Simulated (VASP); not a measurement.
# Cd (P6_3/mmc) in VASP: a series of runs

The runs below take Cd through single point, relaxation of cell and atoms, with PBE.

All numbers are computed with VASP 6.6.1; they aren't measurements. Logs are shortened: lines on timing, memory, paths and dates and some standing lists are left out, and cuts for length are marked.

## (1) The cell of the first run

The structure is hexagonal, space group P6_3/mmc (No. 194). The conventional cell has a = 2.998 Å, b = 2.998 Å, c = 5.933 Å, α = 90.00°, β = 90.00°, γ = 120.00°. Cd (site symmetry -6m2) has 12 Cd at 3.00 to 3.43 Å within 3.9 Å.

## (2) Single point, PBE

File INCAR:

```
PREC = Accurate
ENCUT = 520
EDIFF = 1E-7
ISMEAR = 1
SIGMA = 0.2
LREAL = F
LASPH = T
NELM = 100
ALGO = Normal
ISIF = 2
LWAVE = F
LCHARG = F
GGA = PE
NBANDS = 19
```

File KPOINTS:

```
regular mesh
0
Gamma
  12 12 6
```

File POSCAR:

```
Cd
1.0
    2.9981072277      0.0000000000      0.0000000000
   -1.4990536139      2.5964370224      0.0000000000
    0.0000000000      0.0000000000      5.9328212044
Cd
2
Direct
    0.3333333333      0.6666666667      0.2500000000
    0.6666666667      0.3333333333      0.7500000000
```

Potentials or basis: VASP PAW PBE potentials, release 64 (Cd).

Run with:

```bash
cat potpaw_PBE.64/Cd/POTCAR > POTCAR
mpirun -np 1 vasp_std > vasp.out
```

OUTCAR:

```text
PREC = Accurate
   ENCUT = 520
   EDIFF = 1E-7
   ISMEAR = 1
   LREAL = F
   LASPH = T
   NELM = 100
   ISIF = 2
   GGA = PE

 ion  position               nearest neighbor table
   1  0.333  0.667  0.250-   2 3.43   2 3.43   2 3.43   2 3.43   2 3.43   2 3.43
   2  0.667  0.333  0.750-   1 3.43   1 3.43   1 3.43   1 3.43   1 3.43   1 3.43

  LATTYP: Found a hexagonal cell.
 ALAT       =     2.9981072277
 C/A-ratio  =     1.9788555758

  Lattice vectors:

 A1 = (   2.9981072277,   0.0000000000,   0.0000000000)
 A2 = (  -1.4990536139,   2.5964370224,   0.0000000000)
 A3 = (   0.0000000000,   0.0000000000,   5.9328212044)

Analysis of symmetry for initial positions (statically):
=====================================================================
 Subroutine PRICEL returns:
 Original cell was already a primitive cell.

 Routine SETGRP: Setting up the symmetry group for a
 hexagonal supercell.

 Subroutine GETGRP returns: Found 24 space group operations
 (whereof 12 operations were pure point group operations)
 out of a pool of 24 trial point group operations.

The static configuration has the point symmetry D_3d.
 The point group associated with its full space group is D_6h.

Analysis of symmetry for dynamics (positions and initial velocities):
=====================================================================
 Subroutine PRICEL returns:
 Original cell was already a primitive cell.

 Routine SETGRP: Setting up the symmetry group for a
 hexagonal supercell.

 Subroutine GETGRP returns: Found 24 space group operations
 (whereof 12 operations were pure point group operations)
 out of a pool of 24 trial point group operations.

The dynamic configuration has the point symmetry D_3d.
 The point group associated with its full space group is D_6h.

 Subroutine INISYM returns: Found 24 space group operations
 (whereof 12 operations are pure point group operations),
 and found     1 'primitive' translations

----------------------------------------------------------------------------------------

                                     Primitive cell

  volume of cell :      46.1834

  direct lattice vectors                    reciprocal lattice vectors
     2.998107228  0.000000000  0.000000000     0.333543774  0.192571588  0.000000000
    -1.499053614  2.596437022  0.000000000     0.000000000  0.385143176  0.000000000
     0.000000000  0.000000000  5.932821204     0.000000000  0.000000000  0.168553874

  length of vectors
     2.998107228  2.998107228  5.932821204     0.385143176  0.385143176  0.168553874

  position of ions in fractional coordinates (direct lattice)
     0.333333333  0.666666667  0.250000000
     0.666666667  0.333333333  0.750000000

  ion indices of the primitive-cell ions
   primitive index   ion index
                 1           1
                 2           2

----------------------------------------------------------------------------------------

 KPOINTS: regular mesh

Automatic generation of k-mesh.
 Grid dimensions read from file:
 generate k-points for:   12   12    6

 Generating k-lattice:

  Cartesian coordinates                     Fractional coordinates (reciprocal lattice)
     0.027795315  0.016047632  0.000000000     0.083333333  0.000000000  0.000000000
     0.000000000  0.032095265  0.000000000     0.000000000  0.083333333  0.000000000
     0.000000000  0.000000000  0.028092312     0.000000000  0.000000000  0.166666667

  Length of vectors
     0.032095265  0.032095265  0.028092312

  Shift w.r.t. Gamma in fractional coordinates (k-lattice)
     0.000000000  0.000000000  0.000000000

 Subroutine IBZKPT returns following result:
 ===========================================

 Found     76 irreducible k-points:

 Following reciprocal coordinates:
            Coordinates               Weight
  0.000000  0.000000  0.000000      1.000000
  0.083333  0.000000  0.000000      6.000000
  0.166667  0.000000  0.000000      6.000000
  0.250000  0.000000  0.000000      6.000000
  0.333333  0.000000  0.000000      6.000000
  0.416667 -0.000000  0.000000      6.000000
[... 16 lines left out ...]
  0.250000  0.000000  0.166667     12.000000
  0.333333  0.000000  0.166667     12.000000
 [... further k-points ...]
   k-points           NKPTS =     76   k-points in BZ     NKDIM =     76   number of bands    NBANDS=     19
   number of dos      NEDOS =    301   number of ions     NIONS =      2
   total plane-waves  NPLWV =  27648
   dimension x,y,z NGX =    24 NGY =   24 NGZ =   48
   dimension x,y,z NGXF=    48 NGYF=   48 NGZF=   96
   ions per type =               2
   NGX,Y,Z   is equivalent  to a cutoff of  13.31, 13.31, 13.45 a.u.
   NGXF,Y,Z  is equivalent  to a cutoff of  26.62, 26.62, 26.90 a.u.
 SYSTEM =  unknown system
   PREC   = accura    normal or accurate (medium, high low for compatibility)
   ISTART =      0    job   : 0-new  1-cont  2-samecut
   ICHARG =      2    charge: 1-file 2-atom 10-const
   ISPIN  =      1    spin polarized calculation?
   LNONCOLLINEAR =      F non collinear calculations
   LSORBIT =      F    spin-orbit coupling
   LASPH  =      T    aspherical Exc in radial PAW
   ENCUT  =  520.0 eV  38.22 Ry    6.18 a.u.   5.57  5.57 11.03*2*pi/ulx,y,z
   NELM   =    100;   NELMIN=  2; NELMDL= -5     # of ELM steps
   EDIFF  = 0.1E-06   stopping-criterion for ELM
   LREAL  =      F    real-space projection
   EDIFFG = 0.1E-05   stopping-criterion for IOM
   NSW    =      0    number of steps for IOM
   IBRION =     -1    ionic relax: 0-MD 1-quasi-New 2-CG
   NFREE  =      0    steps in history (QN), initial steepest desc. (CG)
   ISIF   =      2    stress and relaxation
   ISYM   =      2    0-nonsym 1-usesym 2-fastsym
   POTIM  = 0.5000    time-step for ionic-motion
   TEBEG  =    0.0;   TEEND  =   0.0 temperature during run
   PSTRESS=    0.0 pullay stress
   NELECT =      24.0000    total number of electrons
   NUPDOWN=      -1.0000    fix difference up-down
   EMIN   =  10.00;   EMAX   =-10.00  energy-range for DOS
   EFERMI =   0.00;   METHOD = LEGACY
   ISMEAR =     1;   SIGMA  =   0.20  broadening in eV -4-tet -1-fermi 0-gaus
   EFERMI_NEDOS =   21; number of points for ismear=-14 and -15
   IALGO  =     38    algorithm
   IMIX   =      4    mixing-type and parameters
     AMIX     =   0.40;   BMIX     =  1.00
     AMIX_MAG =   1.60;   BMIX_MAG =  1.00
  volume/ion in A,a.u.               =      23.09       155.83
  Fermi-wavevector in a.u.,A,eV,Ry     =   1.316184  2.487227 23.569910  1.732340
  Thomas-Fermi vector in A             =   2.446314
   LORBIT       =      0    0 simple, 1 ext, 2 COOP (PROOUT), +10 PAW based schemes
   GGA     = PE    functional components
   LHFCALC =     F    Hartree Fock is set to
   AEXX    =    0.0000 exact exchange contribution
   IVDW    =     0    specifies the selected vdW correction
   LEPSILON=     F    determine dielectric tensor
   LRPA    =     F    only Hartree local field effects (RPA)
 non-spin polarized calculation
 Methfessel and Paxton  Order N= 1 SIGMA  =   0.20
  energy-cutoff  :      520.00
  volume of cell :       46.18
 maximum number of plane-waves:      1271
 NGX is ok and might be reduce to    24
   NGX = 11   NGY = 11   NGZ = 23

 number of electron      24.0000002 magnetization

 Free energy of the ion-electron system (eV)
  ---------------------------------------------------
  ext. energy  EPLUGINS =         0.00000000
  ---------------------------------------------------
  free energy    TOTEN  =        -1.50293065 eV

  energy without entropy =       -1.50176570  energy(sigma->0) =       -1.50254233

 E-fermi :   2.4665     XC(G=0): -10.6662

 val. band max:        2.4350815153   @ k =   0.1667   0.0833   0.1667
 cond. band min:       2.5974127029   @ k =   0.5000   0.0000   0.5000
 fundamental gap:      0.1623311876
 Fermi energy:         2.4664876983

 k-point     1 :       0.0000    0.0000    0.0000
  band No.  band energies     occupation
      1      -7.1967      2.00000
      2      -7.0247      2.00000
      3      -6.6339      2.00000
      4      -6.6339      2.00000
      5      -6.6003      2.00000
      6      -6.6003      2.00000
[... 11 lines left out ...]
     18      17.4642      0.00000
     19      18.1805      0.00000

 k-point     2 :       0.0833    0.0000    0.0000
  band No.  band energies     occupation
      1      -7.1285      2.00000
      2      -6.9637      2.00000
      3      -6.6581      2.00000
      4      -6.6229      2.00000
      5      -6.5729      2.00000
      6      -6.5407      2.00000
[... 11 lines left out ...]
     18      16.7860      0.00000
     19      18.4861      0.00000

 k-point     3 :       0.1667    0.0000    0.0000
  band No.  band energies     occupation
      1      -7.0186      2.00000
      2      -6.8646      2.00000
      3      -6.7061      2.00000
      4      -6.6022      2.00000
      5      -6.4024      2.00000
      6      -6.3747      2.00000
[... 11 lines left out ...]
     18      16.1522      0.00000
     19      16.4091      0.00000

 k-point     4 :       0.2500    0.0000    0.0000
  band No.  band energies     occupation
      1      -7.0799      2.00000
      2      -6.9275      2.00000
      3      -6.5859      2.00000
      4      -6.5562      2.00000
      5      -6.4145      2.00000
      6      -6.3357      2.00000
[... 11 lines left out ...]
     18      14.4181      0.00000
     19      15.7753      0.00000

 k-point     5 :       0.3333    0.0000    0.0000
  band No.  band energies     occupation
      1      -7.2071      2.00000
      2      -7.0625      2.00000
      3      -6.7736      2.00000
      4      -6.4769      2.00000
      5      -6.4197      2.00000
      6      -6.2834      2.00000
[... 11 lines left out ...]
     18      15.2396      0.00000
     19      15.4637      0.00000

 k-point     6 :       0.4167   -0.0000    0.0000
  band No.  band energies     occupation
      1      -7.3076      2.00000
      2      -7.1649      2.00000
      3      -6.9175      2.00000
      4      -6.5755      2.00000
      5      -6.3233      2.00000
      6      -6.3045      2.00000
[... 11 lines left out ...]
     18      15.1476      0.00000
     19      15.2751      0.00000

 k-point     7 :       0.5000    0.0000    0.0000
  band No.  band energies     occupation
      1      -7.3448      2.00000
      2      -7.2024      2.00000
      3      -6.9673      2.00000
      4      -6.6110      2.00000
      5      -6.3376      2.00000
      6      -6.2627      2.00000
[... 11 lines left out ...]
     18      14.8662      0.00000
     19      15.2125      0.00000

 k-point     8 :       0.0833    0.0833    0.0000
  band No.  band energies     occupation
      1      -7.0166      2.00000
      2      -6.8762      2.00000
      3      -6.6988      2.00000
      4      -6.6644      2.00000
      5      -6.4413      2.00000
      6      -6.4371      2.00000
[... 256 lines left out ...]
 k-point    20 :       0.0000    0.0000    0.1667
  band No.  band energies     occupation
      1      -7.1851      2.00000
      2      -7.0360      2.00000
      3      -6.6337      2.00000
      4      -6.6337      2.00000
      5      -6.6042      2.00000
      6      -6.6042      2.00000
[... 11 lines left out ...]
     18      17.5709      0.00000
     19      18.0303      0.00000

 k-point    21 :       0.0833    0.0000    0.1667
  band No.  band energies     occupation
      1      -7.1170      2.00000
      2      -6.9735      2.00000
      3      -6.6582      2.00000
      4      -6.6274      2.00000
      5      -6.5730      2.00000
      6      -6.5447      2.00000
[... 11 lines left out ...]
     18      17.1861      0.00000
     19      17.7976      0.00000

 k-point    22 :       0.1667    0.0000    0.1667
  band No.  band energies     occupation
      1      -7.0081      2.00000
      2      -6.8741      2.00000
      3      -6.7015      2.00000
      4      -6.6173      2.00000
      5      -6.4041      2.00000
      6      -6.3792      2.00000
[... 11 lines left out ...]
     18      16.3192      0.00000
     19      17.3267      0.00000

 k-point    23 :       0.2500    0.0000    0.1667
  band No.  band energies     occupation
      1      -7.0697      2.00000
      2      -6.9371      2.00000
      3      -6.6535      2.00000
      4      -6.4947      2.00000
      5      -6.4621      2.00000
      6      -6.2821      2.00000
[... 11 lines left out ...]
     18      15.1326      0.00000
     19      15.8681      0.00000

 k-point    24 :       0.3333    0.0000    0.1667
  band No.  band energies     occupation
      1      -7.1964      2.00000
      2      -7.0719      2.00000
      3      -6.7956      2.00000
      4      -6.5595      2.00000
      5      -6.3512      2.00000
      6      -6.2646      2.00000
[... 11 lines left out ...]
     18      14.0079      0.00000
     19      15.4154      0.00000

 [... further k-points ...]

------------------------ aborting loop because EDIFF is reached ----------------------------------------

  FORCE on cell =-STRESS in cart. coord.  units (eV):
  Direction    XX          YY          ZZ          XY          YZ          ZX
  --------------------------------------------------------------------------------------
  -------------------------------------------------------------------------------------
  Total        0.0999329      0.0999329      0.0392515     -0.0000000      0.0000000      0.0000000
  in kB        3.4668312      3.4668312      1.3616964     -0.0000000      0.0000000      0.0000000
  external PRESSURE =       2.7651196 kB  Pullay stress =       0.0000000 kB

 VOLUME and BASIS-vectors are now :
 -----------------------------------------------------------------------------
  energy-cutoff  :      520.00
  volume of cell :       46.18
      direct lattice vectors                 reciprocal lattice vectors
     2.998107228  0.000000000  0.000000000     0.333543774  0.192571588  0.000000000
    -1.499053614  2.596437022  0.000000000     0.000000000  0.385143176  0.000000000
     0.000000000  0.000000000  5.932821204     0.000000000  0.000000000  0.168553874

 POSITION                                       TOTAL-FORCE (eV/Angst)
 -----------------------------------------------------------------------------------
     -0.00000      1.73096      1.48321        -0.000000     -0.000000      0.000000
      1.49905      0.86548      4.44962         0.000000      0.000000      0.000000
 -----------------------------------------------------------------------------------
    total drift:                               -0.000000      0.000000      0.000000

  FREE ENERGIE OF THE ION-ELECTRON SYSTEM (eV)
  ---------------------------------------------------
  free  energy   TOTEN  =        -1.5029306455 eV

  energy  without entropy=       -1.5017656969  energy(sigma->0) =       -1.50254233
```

Run time: 89 s. Hardware: 1 thread of AMD EPYC, shared host; peak memory 0.16 GiB.

What came out:

```yaml
Free_energy: -1.5029 eV
Pressure: 0.3 GPa
Band_gap_on_the_k_mesh: zero (bands 12 and 13 overlap by 4.13 eV)
```

## (3) Relaxation of cell and atoms, PBE

File INCAR:

```
SYSTEM = Cd
PREC = Accurate
ENCUT = 600
EDIFF = 1E-6
ISMEAR = 1
SIGMA = 0.2
LREAL = .FALSE.
LASPH = .TRUE.
NELM = 100
ALGO = Fast
ISIF = 3
LWAVE = .FALSE.
LCHARG = .FALSE.
GGA = PE
IBRION = 2
NSW = 80
EDIFFG = -0.001
```

File KPOINTS:

```
regular mesh
0
G
  12 12 6
  0 0 0
```

File POSCAR:

```
Cd
1.0
    2.9981990133      0.0000000000      0.0000000000
   -1.4990995067      2.5965165111      0.0000000000
    0.0000000000      0.0000000000      5.9348905540
Cd
2
Direct
    0.3333333333      0.6666666667      0.2500000000
    0.6666666667      0.3333333333      0.7500000000
```

Potentials or basis: VASP PAW PBE potentials, release 64 (Cd).

Run with:

```bash
cat potpaw_PBE.64/Cd/POTCAR > POTCAR
mpirun -np 1 vasp_std > vasp.out
```

It took 8.1 min on 1 thread of AMD EPYC, shared host; peak memory 0.18 GiB.

Results (log left out):

```
Free energy                           : -1.5023 eV
Relaxed volume                        : 23.17 Å³/atom
Relaxed cell                          : a = 3.003 Å, b = 3.003 Å, c = 5.935 Å, α = 90.00°, β = 90.00°, γ = 120.00°
Space group after relaxing (to 0.1 Å) : P6_3/mmc (No. 194)
Energy gained by relaxing             : 0.1 meV/atom
Ionic steps                           : 15
Pressure after relaxing               : 0.0 GPa
Band gap on the k mesh                : zero (bands 12 and 13 overlap by 4.10 eV)
```

The path:
```csv
step,energy change (eV),largest force (eV/Å),pressure (GPa),volume (Å³)
1,0.0000,0.0000,0.18,46.20
2,-0.0001,0.0000,0.01,46.37
3,-0.0001,0.0000,-0.03,46.38
4,-0.0001,0.0000,-0.04,46.38
5,-0.0001,0.0000,-0.05,46.34
6,-0.0001,0.0000,0.12,46.23
7,-0.0001,0.0000,0.02,46.32
8,-0.0001,0.0000,0.03,46.32
9,-0.0001,0.0000,0.01,46.33
10,-0.0001,0.0000,0.00,46.34
11,-0.0001,0.0000,0.02,46.34
12,-0.0001,0.0000,0.01,46.34
13,-0.0001,0.0000,-0.02,46.35
14,-0.0001,0.0000,-0.01,46.35
15,-0.0001,0.0000,0.00,46.34
```

Final structure:
```
Cd
1.0
     3.00279    0.00000    0.00000
    -1.50140    2.60049    0.00000
     0.00000    0.00000    5.93482
Cd
2
Cartesian
  0.0000 1.7337 1.4837
  1.5014 0.8668 4.4511
```

Levels at points of the mesh, in eV from the Fermi level:
| k point | band 10 | band 11 | band 12 | band 13 | band 14 | band 15 |
| --- | --- | --- | --- | --- | --- | --- |
| (0.00, 0.00, 0.00) | -8.40 | -8.33 | -3.50 | -2.82 | 9.03 | 13.15 |
| (0.50, 0.00, 0.00) | -8.10 | -1.98 | -1.57 | 1.67 | 2.68 | 3.04 |
| (0.00, 0.00, 0.50) | -8.48 | -7.02 | -7.02 | 2.89 | 2.89 | 14.90 |
| (0.50, 0.00, 0.50) | -8.11 | -1.25 | -1.25 | 0.11 | 0.11 | 7.36 |

PBE usually gives volumes a little too large and moduli too small. Zero-point motion and thermal expansion aren't in these numbers.
